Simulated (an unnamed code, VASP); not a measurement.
# Mo32H (interstitial H in bcc Mo, hop from a tetrahedral to the next tetrahedral site): VASP beside the unnamed code, part 2 of 2

Aim: how closely do two programs agree when they are given the same cell, functional and k mesh? Of the first pair: The structure shown is the start of the unnamed-code relaxation below; VASP solves that cell, so the two are compared at the walk's first step.

VASP 6.6.1 and the unnamed code.

So far. Step 4 (Comparison): The forces differ by 5.4 meV/Å r.m.s., which is 1.4 % of the r.m.s. force of 0.396 eV/Å (both taken over all components).

### Step 5. The unnamed code: relaxation, LDA

This run makes the geometry at which the two programs are then compared.

The structure compared here is the end of the unnamed-code relaxation.

This is the run of step 2 again, met here at its other cell.

### Step 6. VASP: single point, LDA, relaxed atoms in a fixed cell, pair 2

The same cell, functional (in two slightly different forms), mesh and smearing now go to VASP, with its own data sets.

File INCAR:

```
SYSTEM = Mo32H
PREC = Accurate
ENCUT = 400
EDIFF = 1E-06
NELM = 120
ISMEAR = 1
SIGMA = 0.1
LREAL = Auto
ALGO = Normal
GGA = PW92
NBANDS = 260
LASPH = .TRUE.
LORBIT = 11
LWAVE = .FALSE.
LCHARG = .FALSE.
ISIF = 2
GGA_COMPAT = .FALSE.
KPAR = 4
```

File POSCAR:

```
Mo32H
1.0
    0.0000000000      6.2241718500      6.2241718500
    6.2241718500      0.0000000000      6.2241718500
    6.2241718500      6.2241718500      0.0000000000
Mo H
32 1
Direct
    0.9991066277      0.9988721626      0.0011278374
    0.1248921786      0.1245257617      0.1266984326
    0.2493239033      0.2493928794      0.2502509883
    0.3840590086      0.3732222034      0.3659409914
    0.9988836271      0.0016984326      0.4998921786
    0.1254803390      0.1244030336      0.6245196610
    0.2517777966      0.2409409914      0.7590590086
    0.3756071206      0.3756760967      0.8747490117
    0.9993928794      0.4993239033      0.0010322290
    0.1256760967      0.6256071206      0.1239677710
    0.2495196610      0.7505969664      0.2494030336
    0.3758933723      0.8761278374      0.3741066277
    0.9909409914      0.5017777966      0.4982222034
    0.1232222034      0.6340590086      0.6267777966
    0.2501078214      0.7504742383      0.7511163729
    0.3761163729      0.8733015674      0.8754742383
    0.4993628542      0.9985263206      0.0014736794
    0.6264736794      0.1256371458      0.1235263206
    0.7516984326      0.2488836271      0.2495257617
    0.8745257617      0.3748921786      0.3738836271
    0.4997490117      0.9989677710      0.5006760967
    0.6260322290      0.1252509883      0.6243239033
    0.7488721626      0.2491066277      0.7508933723
    0.8744030336      0.3754803390      0.8755969664
    0.5004742383      0.5001078214      0.9983015674
    0.6261278374      0.6258933723      0.1238721626
    0.7485263206      0.7493628542      0.2506371458
    0.8752509883      0.8760322290      0.3743928794
    0.5005969664      0.4995196610      0.5004803390
    0.6233015674      0.6261163729      0.6251078214
    0.7489677710      0.7497490117      0.7506071206
    0.8756371458      0.8764736794      0.8743628542
    0.1875000000      0.4375000000      0.5625000000
```

File KPOINTS:

```
Automatic mesh
0
Gamma
4 4 4
0 0 0
```

Potentials, in the order of the species: Mo_sv and H (LDA family, release 64).

On the command line:

```
> mpirun -np 4 vasp_std
```

The program printed:

```text
[banner, memory and clock lines left out]
running    4 mpi-ranks, on    1 nodes
[...]
[... a notice as in an earlier step ...]

 LDA part: xc-table for (Slater(with rela. corr.)+PW92), standard interpolation
 POSCAR, INCAR and KPOINTS ok, starting setup
[...]
entering main loop
       N       E                     dE             d eps       ncg     rms          rms(c)
DAV:   1     0.565577622355E+04    0.56558E+04   -0.23666E+05  6832   0.152E+03
DAV:   2    -0.103527784863E+03   -0.57593E+04   -0.56347E+04  6916   0.558E+02
DAV:   3    -0.401304402408E+03   -0.29778E+03   -0.28542E+03  8968   0.112E+02
DAV:   4    -0.413517599911E+03   -0.12213E+02   -0.11911E+02  8072   0.160E+01
[...]
DAV:  13    -0.390774429895E+03    0.18405E-05   -0.50319E-04  8640   0.792E-02    0.405E-02
DAV:  14    -0.390774408585E+03    0.21310E-04   -0.12630E-04  8664   0.410E-02    0.163E-02
DAV:  15    -0.390774409227E+03   -0.64262E-06   -0.72070E-06  6576   0.695E-03
   1 F= -.39077441E+03 E0= -.39077284E+03  d E =-.471377E-02
```

Parts of OUTCAR (step 6):

```text
  Total        6.1905722      6.1905722      5.4153473      0.0000000      0.0000000      0.0000000
  in kB       20.5667966     20.5667966     17.9912848      0.0000000      0.0000000      0.0000000
  external PRESSURE =      19.7082926 kB  Pullay stress =       0.0000000 kB

 POSITION                                       TOTAL-FORCE (eV/Angst)
 -----------------------------------------------------------------------------------
      6.22417      6.22563     12.43576         0.000000     -0.004330     -0.000046
      1.56366      1.56594      1.55242         0.000979      0.000898      0.002488
      3.10987      3.10944      3.10410         0.001069      0.003193      0.001692
      4.60068      4.66813      4.71345        -0.002729      0.000000     -0.001449
      3.12199      9.32864      6.22779         0.000898     -0.000979     -0.002488
      4.66142      4.66813      1.55532         0.011289      0.000000      0.003969
      6.22417      6.29162      3.06677         0.000000      0.002729      0.001449
      7.78286      7.78243      4.67612        -0.003193     -0.001069     -0.001692
      3.11430      6.22682      9.32827        -0.001069     -0.003193      0.001692
      4.66548      1.55383      4.67612         0.003193      0.001069     -0.001692
      6.22417      3.10538      6.22490         0.000000      0.011289     -0.003969
      7.78167      4.66813      7.79280        -0.004330      0.000000      0.000046
      6.22417      9.26881      9.29094         0.000000     -0.002729      0.001449
      7.84766      4.66813      4.71345         0.002729      0.000000     -0.001449
[...]
-----------------------------------------------------------------------------------
    total drift:                               -0.000002      0.000002      0.000000

  FREE ENERGIE OF THE ION-ELECTRON SYSTEM (eV)
  ---------------------------------------------------
  free  energy   TOTEN  =      -390.7744092273 eV

  energy  without entropy=     -390.7696954533  energy(sigma->0) =     -390.77283797

[... 2 further parts left out ...]
[key lines of the parts left out:]
E-fermi :  13.1316
```

The run ends at a pressure of 1.97 GPa, with forces up to 0.012 eV/Å.

### Step 7. Side by side

The largest component of a force difference here is 8 meV/Å.

### Step 8. What came out

| Property | Result |
| --- | --- |
| r.m.s. force difference (single point, LDA, start cell, pair 1) | 1.4 % of the r.m.s. force |
| r.m.s. force difference (single point, LDA, relaxed atoms in a fixed cell, pair 2) | 2.9 meV/Å |

What this shows: The r.m.s. force difference is 1.4 % of the r.m.s. force (single point, LDA, start cell, pair 1), within the 3 % picked in this series as the mark of a large difference. How closely two codes agree says nothing of how well the functional describes the real material.

[Lines on the potential files, build, host, timing and source positions are cut from VASP's logs without a mark.]

[Logs are printed without paths, hosts, clocks, repeated set-up lines and the standing remarks that a program may print on its own settings, such as how far it seeks lower states.]

[Hosts, paths, dates, database ids (printed as entryN), source tags and the programs' standing remarks are cut or masked in the printed files.]

[VASP runs that did not converge can be left out without a line of their own.]
